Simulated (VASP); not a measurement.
# RbLuS2 (R-3m) in VASP: notebook, part 2 of 2

VASP 6.6.1. Earlier steps stand in the parts before.

## 3. Relaxation of cell and atoms, PBEsol, target pressure -2 GPa, at which the enthalpy is minimised

The input, INCAR:

```
SYSTEM = RbLuS2
  PREC = Accurate
  ENCUT = 600
  EDIFF = 1E-7
  ISMEAR = 0
  SIGMA = 0.01
  LREAL = .False.
  LASPH = .True.
  NELM = 100
  ALGO = Normal
  ISIF = 3
  LWAVE = .False.
  LCHARG = .False.
  GGA = PS
  IBRION = 2
  NSW = 100
  EDIFFG = -0.002
  PSTRESS = -20.0
```

The input, KPOINTS:

```
Automatic mesh
0
Gamma
  6 6 6
  0 0 0
```

The input, POSCAR:

```
RbLuS2
1.0
    1.9674398821      1.1359019455      7.5391992770
   -1.9674398821      1.1359019455      7.5391992770
    0.0000000000     -2.2718038911      7.5391992770
Rb Lu S
1 1 2
Direct
    0.0000000000      0.0000000000      0.0000000000
    0.5000000000      0.5000000000      0.5000000000
    0.2302345203      0.2302345203      0.2302345203
    0.7697654797      0.7697654797      0.7697654797
```

Potentials or basis: VASP PAW PBE potentials, release 64 (Rb_sv, Lu, S).

On the command line:

```console
$ cat potpaw_PBE.64/Rb_sv/POTCAR potpaw_PBE.64/Lu/POTCAR potpaw_PBE.64/S/POTCAR > POTCAR
$ mpirun -np 1 vasp_std > vasp.out
```

OUTCAR:

```text
SYSTEM = RbLuS2
   PREC = Accurate
   ENCUT = 600
   EDIFF = 1E-7
   ISMEAR = 0
   LREAL = .False.
   LASPH = .True.
   NELM = 100
   ISIF = 3
   GGA = PS
   IBRION = 2
   NSW = 100
   EDIFFG = -0.002
   PSTRESS = -20.0

 ion  position               nearest neighbor table
   1  0.000  0.000  0.000-   4 3.26   3 3.26   4 3.26   4 3.26   3 3.26   3 3.26   2 4.40   2 4.40
                             2 4.40   2 4.40   2 4.40   2 4.40
   2  0.500  0.500  0.500-   3 2.69   4 2.69   3 2.69   3 2.69   4 2.69   4 2.69   1 4.40   1 4.40
                             1 4.40   1 4.40   1 4.40   1 4.40
   3  0.230  0.230  0.230-   2 2.69   2 2.69   2 2.69   1 3.26   1 3.26   1 3.26
   4  0.770  0.770  0.770-   2 2.69   2 2.69   2 2.69   1 3.26   1 3.26   1 3.26

  LATTYP: Found a trigonal (rhomboedric) cell.
 ALAT       =     7.8740471587
 COS(alpha) =     0.8751360947

  Lattice vectors:

 A1 = (   1.9674398821,   1.1359019455,   7.5391992770)
 A2 = (  -1.9674398821,   1.1359019455,   7.5391992770)
 A3 = (   0.0000000000,  -2.2718038911,   7.5391992770)

Analysis of symmetry for initial positions (statically):
=====================================================================
 Subroutine PRICEL returns:
 Original cell was already a primitive cell.

 Routine SETGRP: Setting up the symmetry group for a
 trigonal (rhombohedral) supercell.

 Subroutine GETGRP returns: Found 12 space group operations
 (whereof 12 operations were pure point group operations)
 out of a pool of 12 trial point group operations.

The static configuration has the point symmetry D_3d.

Analysis of symmetry for dynamics (positions and initial velocities):
=====================================================================
 Subroutine PRICEL returns:
 Original cell was already a primitive cell.

 Routine SETGRP: Setting up the symmetry group for a
 trigonal (rhombohedral) supercell.

[... 137 lines left out ...]
   LEPSILON=     F    determine dielectric tensor
   LRPA    =     F    only Hartree local field effects (RPA)
 conjugate gradient relaxation of ions
 non-spin polarized calculation
 Gauss-broadening in eV      SIGMA  =   0.01
  energy-cutoff  :      600.00
  volume of cell :      101.09
 maximum number of plane-waves:      3390
   NGX = 31   NGY = 31   NGZ = 31

--------------------------------------- Ionic step        1  -------------------------------------------

 number of electron      45.9999997 magnetization

 Free energy of the ion-electron system (eV)
  ---------------------------------------------------
  ext. energy  EPLUGINS =         0.00000000
  ---------------------------------------------------
  free energy    TOTEN  =       -22.12183257 eV

  energy without entropy =      -22.12183257  energy(sigma->0) =      -22.12183257

------------------------ aborting loop because EDIFF is reached ----------------------------------------

  FORCE on cell =-STRESS in cart. coord.  units (eV):
  Direction    XX          YY          ZZ          XY          YZ          ZX
  --------------------------------------------------------------------------------------
  -------------------------------------------------------------------------------------
  Total        0.1090443      0.1090443      0.1407131      0.0000000     -0.0000000      0.0000000
  in kB        1.7282025      1.7282025      2.2301102      0.0000000     -0.0000000      0.0000000
  external PRESSURE =      21.8955051 kB  Pullay stress =     -20.0000000 kB
[... 103 lines left out ...]
  energy  without entropy=      -22.0976599324  energy(sigma->0) =      -22.09765993

  enthalpy is  TOTEN    =       -23.4111033586 eV   P V=       -1.3134434262

[... ionic steps 4 to 9 ...]

--------------------------------------- Ionic step       10  -------------------------------------------

 number of electron      46.0000002 magnetization

------------------------ aborting loop because EDIFF is reached ----------------------------------------
[... 75 lines left out ...]
--------------------------------------- Ionic step       12  -------------------------------------------

 number of electron      46.0000002 magnetization

 Free energy of the ion-electron system (eV)
  ---------------------------------------------------
  ext. energy  EPLUGINS =         0.00000000
  ---------------------------------------------------
  free energy    TOTEN  =       -22.09111781 eV

  energy without entropy =      -22.09111781  energy(sigma->0) =      -22.09111781

 E-fermi :   1.8235     XC(G=0):  -9.3519

 val. band max:        1.6473340980   @ k =   0.0000   0.0000   0.0000
 cond. band min:       3.8496052930   @ k =   0.5000   0.5000  -0.0000
 fundamental gap:      2.2022711950
 Fermi energy:         1.8235102229

 k-point     1 :       0.0000    0.0000    0.0000
  band No.  band energies     occupation
      1     -53.3724      2.00000
      2     -24.4265      2.00000
      3     -24.1020      2.00000
      4     -23.9888      2.00000
      5     -23.9888      2.00000
      6     -10.0404      2.00000
[... 709 lines left out ...]
     26       6.7460      0.00000
     27       7.3363      0.00000

 [... further k-points ...]
[... 5 lines left out ...]
  --------------------------------------------------------------------------------------
  -------------------------------------------------------------------------------------
  Total       -1.3192878     -1.3192878     -1.3236892      0.0000000      0.0000000      0.0000000
  in kB      -19.9112452    -19.9112452    -19.9776737      0.0000000      0.0000000      0.0000000
  external PRESSURE =       0.0666120 kB  Pullay stress =     -20.0000000 kB
[... 23 lines left out ...]
  energy  without entropy=      -22.0911178147  energy(sigma->0) =      -22.09111781

  enthalpy is  TOTEN    =       -23.4162863552 eV   P V=       -1.3251685405

 reached required accuracy - stopping structural energy minimisation
```

It took 28 min on 1 thread of Intel Xeon 6975P-C (Granite Rapids), shared host; peak memory 0.69 GiB.

What came out:

```
Free energy                                                : -22.0911 eV
Relaxed volume                                             : 26.54 Å³/atom
Relaxed cell                                               : a = 8.012 Å, b = 8.012 Å, c = 8.012 Å, α = 28.89°, β = 28.89°, γ = 28.89°
Space group after relaxing (to 0.1 Å)                      : R-3m (No. 166)
Energy change on relaxing (the run minimises the enthalpy) : +7.7 meV/atom
Ionic steps                                                : 12
Pressure after relaxing                                    : -2.0 GPa
Band gap on the k mesh                                     : 2.20 eV (least direct gap 2.95 eV)
```

The path:
```
step  energy change (eV)  largest force (eV/Å)  pressure (GPa)  volume (Å³)
   1              0.0000                0.0236            0.19       101.09
   2              0.0383                0.2348           -2.45       106.23
   3              0.0242                0.1872           -1.99       105.22
   4              0.0249                0.1272           -1.98       105.50
   5              0.0301                0.0004           -1.99       106.10
   6              0.0307                0.0011           -2.01       106.15
   7              0.0309                0.0017           -2.00       106.17
   8              0.0313                0.0026           -2.02       106.20
   9              0.0310                0.0020           -2.01       106.18
  10              0.0310                0.0020           -2.02       106.18
  11              0.0303                0.0020           -1.99       106.13
  12              0.0307                0.0002           -1.99       106.16
```

Final structure:
```
Rb Lu S
1.0
     1.99861    1.15390    7.67197
    -1.99861    1.15390    7.67197
     0.00000   -2.30779    7.67197
Rb Lu S
1 1 2
Direct
  0.00000 0.00000 0.00000
  0.50000 0.50000 0.50000
  0.22907 0.22907 0.22907
  0.77093 0.77093 0.77093
```

Caveat: the cell is relaxed towards a set pressure, so the run minimises the enthalpy, not the energy; the PAW data sets were made with another functional, which shifts forces and pressure a little; spin-orbit coupling is left out, which moves the levels of the heavy elements. A k mesh can miss the band edges.

## 4. Relaxation of cell and atoms, PBEsol, target pressure 2 GPa, at which the enthalpy is minimised

The input, INCAR:

```
SYSTEM = RbLuS2
PREC = Accurate
ENCUT = 600
EDIFF = 1E-7
ISMEAR = 0
SIGMA = 0.01
LREAL = .FALSE.
LASPH = .TRUE.
NELM = 60
ALGO = Normal
ISIF = 3
LWAVE = .FALSE.
LCHARG = .FALSE.
GGA = PS
IBRION = 2
NSW = 100
EDIFFG = -0.002
PSTRESS = 20.0
```

The input, KPOINTS:

```
regular mesh
0
G
  6 6 6
  0 0 0
```

POSCAR is that of step 3.

On the command line:

```console
$ cat potpaw_PBE.64/Rb_sv/POTCAR potpaw_PBE.64/Lu/POTCAR potpaw_PBE.64/S/POTCAR > POTCAR
$ mpirun -np 1 vasp_std > vasp.out
```

Run time: 30 min. Hardware: 1 thread of Intel Xeon 6975P-C (Granite Rapids), shared host; peak memory 0.75 GiB.

The run converged. Its results:

```
Free energy                                                : -22.0993 eV
Relaxed volume                                             : 24.41 Å³/atom
Relaxed cell                                               : a = 7.788 Å, b = 7.788 Å, c = 7.788 Å, α = 28.91°, β = 28.91°, γ = 28.91°
Space group after relaxing (to 0.1 Å)                      : R-3m (No. 166)
Energy change on relaxing (the run minimises the enthalpy) : +5.6 meV/atom
Ionic steps                                                : 16
Pressure after relaxing                                    : 2.0 GPa
Band gap on the k mesh                                     : 1.96 eV (least direct gap 2.80 eV)
```

The path:
```csv
step,energy change (eV),largest force (eV/Å),pressure (GPa),volume (Å³)
1,0.0000,0.0236,0.19,101.09
2,0.0376,0.2432,2.85,96.97
3,0.0196,0.1765,2.02,98.17
4,0.0199,0.1083,2.00,97.96
5,0.0228,0.0018,2.00,97.62
6,0.0226,0.0019,2.02,97.63
7,0.0225,0.0054,2.03,97.64
8,0.0215,0.0007,1.96,97.72
9,0.0221,0.0031,1.98,97.68
10,0.0223,0.0027,2.00,97.66
11,0.0224,0.0024,2.00,97.65
12,0.0224,0.0023,1.99,97.65
13,0.0226,0.0016,2.01,97.63
14,0.0226,0.0019,2.02,97.64
15,0.0225,0.0021,2.01,97.64
16,0.0225,0.0010,2.01,97.64
```

Final structure:
```xyz
4
Lattice="1.9441 1.1224 7.4579 -1.9441 1.1224 7.4579 0.0000 -2.2448 7.4579" Properties=species:S:1:pos:R:3 pbc="T T T"
Rb    0.0000    0.0000    0.0000
Lu    0.0000    0.0000   11.1868
S     0.0000    0.0000    5.1726
S     0.0000    0.0000   17.2010
```

Levels at points of the mesh, in eV from the valence-band top:
```csv
k point,band 21,band 22,band 23,band 24,band 25,band 26
"(0.00, 0.00, 0.00)",-0.30,0.00,0.00,3.13,3.62,3.62
"(0.50, 0.00, 0.00)",-1.54,-1.41,-1.00,2.51,4.06,5.40
"(0.50, 0.50, 0.00)",-1.73,-0.88,-0.84,1.96,4.74,5.66
"(0.50, 0.50, 0.50)",-1.22,-0.12,-0.12,3.70,3.70,3.72
```

Caveat: the cell is relaxed towards a set pressure, so the run minimises the enthalpy, not the energy; the PAW data sets were made with another functional, which shifts forces and pressure a little; spin-orbit coupling is left out, which moves the levels of the heavy elements. A k mesh can miss the band edges.

## 5. Relaxation of cell and atoms, PBEsol, target pressure 4 GPa, at which the enthalpy is minimised

The input, INCAR:

```
SYSTEM = RbLuS2
PREC     = Accurate       ! precision mode
ENCUT    = 600            ! plane-wave cutoff, eV
EDIFF    = 1E-6           ! SCF threshold, eV
ISMEAR   = 0              ! smearing method
SIGMA    = 0.01           ! smearing width, eV
LREAL    = .False.        ! projectors in reciprocal space
LASPH    = .True.         ! aspherical terms in the spheres
NELM     = 100            ! most SCF steps
ALGO     = Normal         ! electronic algorithm
ISIF     = 3              ! what is computed and relaxed
LWAVE    = .False.        ! write WAVECAR
LCHARG   = .False.        ! write CHGCAR
GGA      = PS             ! functional
IBRION   = 2              ! ionic algorithm
NSW      = 100            ! ionic steps
EDIFFG   = -0.002         ! ionic threshold
PSTRESS  = 40.0
```

The input, KPOINTS:

```
Automatic mesh
0
Gamma
  6 6 6
  0 0 0
```

POSCAR is that of step 4.

Potentials or basis: VASP PAW PBE potentials, release 64 (Rb_sv, Lu, S).

On the command line:

```console
$ cat potpaw_PBE.64/Rb_sv/POTCAR potpaw_PBE.64/Lu/POTCAR potpaw_PBE.64/S/POTCAR > POTCAR
$ mpirun -np 1 vasp_std > vasp.out
```

OUTCAR:

```text
SYSTEM = RbLuS2
   PREC = Accurate
   ENCUT = 600
   EDIFF = 1E-6
   ISMEAR = 0
   LREAL = .False.
   LASPH = .True.
   NELM = 100
   ISIF = 3
   GGA = PS
   IBRION = 2
   NSW = 100
   EDIFFG = -0.002
   PSTRESS = 40.0

 ion  position               nearest neighbor table
   1  0.000  0.000  0.000-   4 3.26   3 3.26   4 3.26   4 3.26   3 3.26   3 3.26   2 4.40   2 4.40
                             2 4.40   2 4.40   2 4.40   2 4.40
   2  0.500  0.500  0.500-   3 2.69   4 2.69   3 2.69   3 2.69   4 2.69   4 2.69   1 4.40   1 4.40
                             1 4.40   1 4.40   1 4.40   1 4.40
   3  0.230  0.230  0.230-   2 2.69   2 2.69   2 2.69   1 3.26   1 3.26   1 3.26
   4  0.770  0.770  0.770-   2 2.69   2 2.69   2 2.69   1 3.26   1 3.26   1 3.26

  LATTYP: Found a trigonal (rhomboedric) cell.
 ALAT       =     7.8740471587
 COS(alpha) =     0.8751360947
[... 184 lines left out ...]
  free energy    TOTEN  =       -22.12183247 eV

  energy without entropy =      -22.12183247  energy(sigma->0) =      -22.12183247

 E-fermi :   2.0426     XC(G=0):  -9.5878

 val. band max:        1.9494219677   @ k =   0.0000   0.0000   0.0000
 cond. band min:       4.0212104781   @ k =   0.5000   0.5000  -0.0000
 fundamental gap:      2.0717885104
 Fermi energy:         2.0426308089
[... 1564 lines left out ...]
  energy  without entropy=      -22.0508429767  energy(sigma->0) =      -22.05084298

  enthalpy is  TOTEN    =       -19.6686570145 eV   P V=        2.3821859622

[... ionic steps 4 to 45 ...]

--------------------------------------- Ionic step       46  -------------------------------------------

 number of electron      46.0000005 magnetization

------------------------ aborting loop because EDIFF is reached ----------------------------------------
[... 75 lines left out ...]
--------------------------------------- Ionic step       48  -------------------------------------------

 number of electron      46.0000005 magnetization

 Free energy of the ion-electron system (eV)
  ---------------------------------------------------
  ext. energy  EPLUGINS =         0.00000000
  ---------------------------------------------------
  free energy    TOTEN  =       -22.04125826 eV

  energy without entropy =      -22.04125826  energy(sigma->0) =      -22.04125826

 E-fermi :   2.4782     XC(G=0):  -9.9193

 val. band max:        2.4135035365   @ k =   0.0000   0.0000   0.0000
 cond. band min:       4.2587325157   @ k =   0.5000   0.5000  -0.0000
 fundamental gap:      1.8452289792
 Fermi energy:         2.4782423357
[... 755 lines left out ...]
  energy  without entropy=      -22.0412582645  energy(sigma->0) =      -22.04125826

  enthalpy is  TOTEN    =       -19.6816425069 eV   P V=        2.3596157576

 reached required accuracy - stopping structural energy minimisation
```

CONTCAR:

```text
RbLuS2
   1.00000000000000
     1.9221061986866590    1.1097285311648866    7.3849319406862222
    -1.9221061986866590    1.1097285311648866    7.3849319406862222
     0.0000000000000000   -2.2194570624526286    7.3849319406900031
  Rb              Lu              S
     1     1     2
Direct
     0.0000000000000000    0.0000000000000000    0.0000000000000000
     0.5000000000000000    0.5000000000000000    0.5000000000000000
     0.2319509389284729    0.2319509389284729    0.2319509389284720
     0.7680490610715267    0.7680490610715267    0.7680490610715276

  0.00000000E+00  0.00000000E+00  0.00000000E+00
  0.00000000E+00  0.00000000E+00  0.00000000E+00
  0.00000000E+00  0.00000000E+00  0.00000000E+00
  0.00000000E+00  0.00000000E+00  0.00000000E+00
```

It took 59 min on 1 thread of Intel Xeon 6975P-C (Granite Rapids), shared host; peak memory 0.75 GiB.

Results:

```yaml
Free_energy: -22.0413 eV
Relaxed_volume: 23.63 Å³/atom
Relaxed_cell: a = 7.711 Å, b = 7.711 Å, c = 7.711 Å, α = 28.87°, β = 28.87°, γ = 28.87°
Space_group_after_relaxing_to_0.1_Å: R-3m (No. 166)
Energy_change_on_relaxing_the_run_minimises_the_enthalpy: +20.1 meV/atom
Ionic_steps: 48
Pressure_after_relaxing: 4.0 GPa
Band_gap_on_the_k_mesh: 1.85 eV (least direct gap 2.69 eV)
```

Step by step:
| step | energy change (eV) | largest force (eV/Å) | pressure (GPa) | volume (Å³) |
| --- | --- | --- | --- | --- |
| 1 | 0.0000 | 0.0233 | 0.20 | 101.09 |
| 3 | 0.0710 | 0.3435 | 4.08 | 95.42 |
| 5 | 0.0693 | 0.2013 | 3.91 | 95.15 |
| 7 | 0.0788 | 0.0081 | 3.95 | 94.58 |
| 9 | 0.0796 | 0.0034 | 3.97 | 94.55 |
| 11 | 0.0804 | 0.0054 | 4.04 | 94.52 |
| 13 | 0.0800 | 0.0048 | 4.04 | 94.54 |
| 15 | 0.0792 | 0.0020 | 3.93 | 94.57 |
| 17 | 0.0798 | 0.0038 | 4.03 | 94.54 |
| 19 | 0.0798 | 0.0048 | 4.01 | 94.54 |
| 21 | 0.0798 | 0.0032 | 3.98 | 94.55 |
| 23 | 0.0800 | 0.0028 | 3.97 | 94.54 |
| 25 | 0.0819 | 0.0005 | 4.02 | 94.46 |
| 27 | 0.0808 | 0.0018 | 4.05 | 94.50 |
| 29 | 0.0807 | 0.0024 | 4.05 | 94.51 |
| 31 | 0.0802 | 0.0004 | 4.04 | 94.53 |
| 33 | 0.0795 | 0.0027 | 3.96 | 94.56 |
| 35 | 0.0801 | 0.0004 | 4.03 | 94.53 |
| 37 | 0.0800 | 0.0002 | 4.03 | 94.54 |
| 39 | 0.0800 | 0.0003 | 3.98 | 94.54 |
| 41 | 0.0816 | 0.0034 | 4.02 | 94.47 |
| 43 | 0.0807 | 0.0008 | 4.06 | 94.51 |
| 45 | 0.0806 | 0.0008 | 4.07 | 94.51 |
| 47 | 0.0806 | 0.0017 | 4.01 | 94.51 |
| 48 | 0.0806 | 0.0013 | 4.01 | 94.51 |

Final structure:
```xyz
4
Lattice="1.9221 1.1097 7.3849 -1.9221 1.1097 7.3849 0.0000 -2.2195 7.3849" Properties=species:S:1:pos:R:3 pbc="T T T"
Rb    0.0000    0.0000    0.0000
Lu    0.0000    0.0000   11.0774
S     0.0000    0.0000    5.1388
S     0.0000    0.0000   17.0160
```

Caveat: the cell is relaxed towards a set pressure, so the run minimises the enthalpy, not the energy; the PAW data sets were made with another functional, which shifts forces and pressure a little; spin-orbit coupling is left out, which moves the levels of the heavy elements. A k mesh can miss the band edges.

## 6. Overview

```csv
task,cell,k mesh,cutoff (eV),smearing,gap on the mesh (eV),pressure (GPa)
single point,as given,8 × 8 × 8,520,fermi-dirac 0.1 eV,2.07,0.1
relaxation of cell and atoms,relaxed to -2 GPa,6 × 6 × 6,600,gaussian 0.01 eV,2.20,-2.0
relaxation of cell and atoms,relaxed to 2 GPa,6 × 6 × 6,600,gaussian 0.01 eV,1.96,2.0
relaxation of cell and atoms,relaxed to 4 GPa,6 × 6 × 6,600,gaussian 0.01 eV,1.85,4.0
```

Alike in all rows: level PBEsol; potentials or basis VASP PAW PBE potentials, release 64 (Rb_sv, Lu, S); no spin polarisation.

Caveats: the PAW data sets were made with another functional, which shifts forces and pressure a little; spin-orbit coupling is left out, which moves the levels of the heavy elements; the cell is relaxed towards a set pressure, so the run minimises the enthalpy, not the energy (at least some runs).

Absolute energies hang on the potentials; compare differences alone.
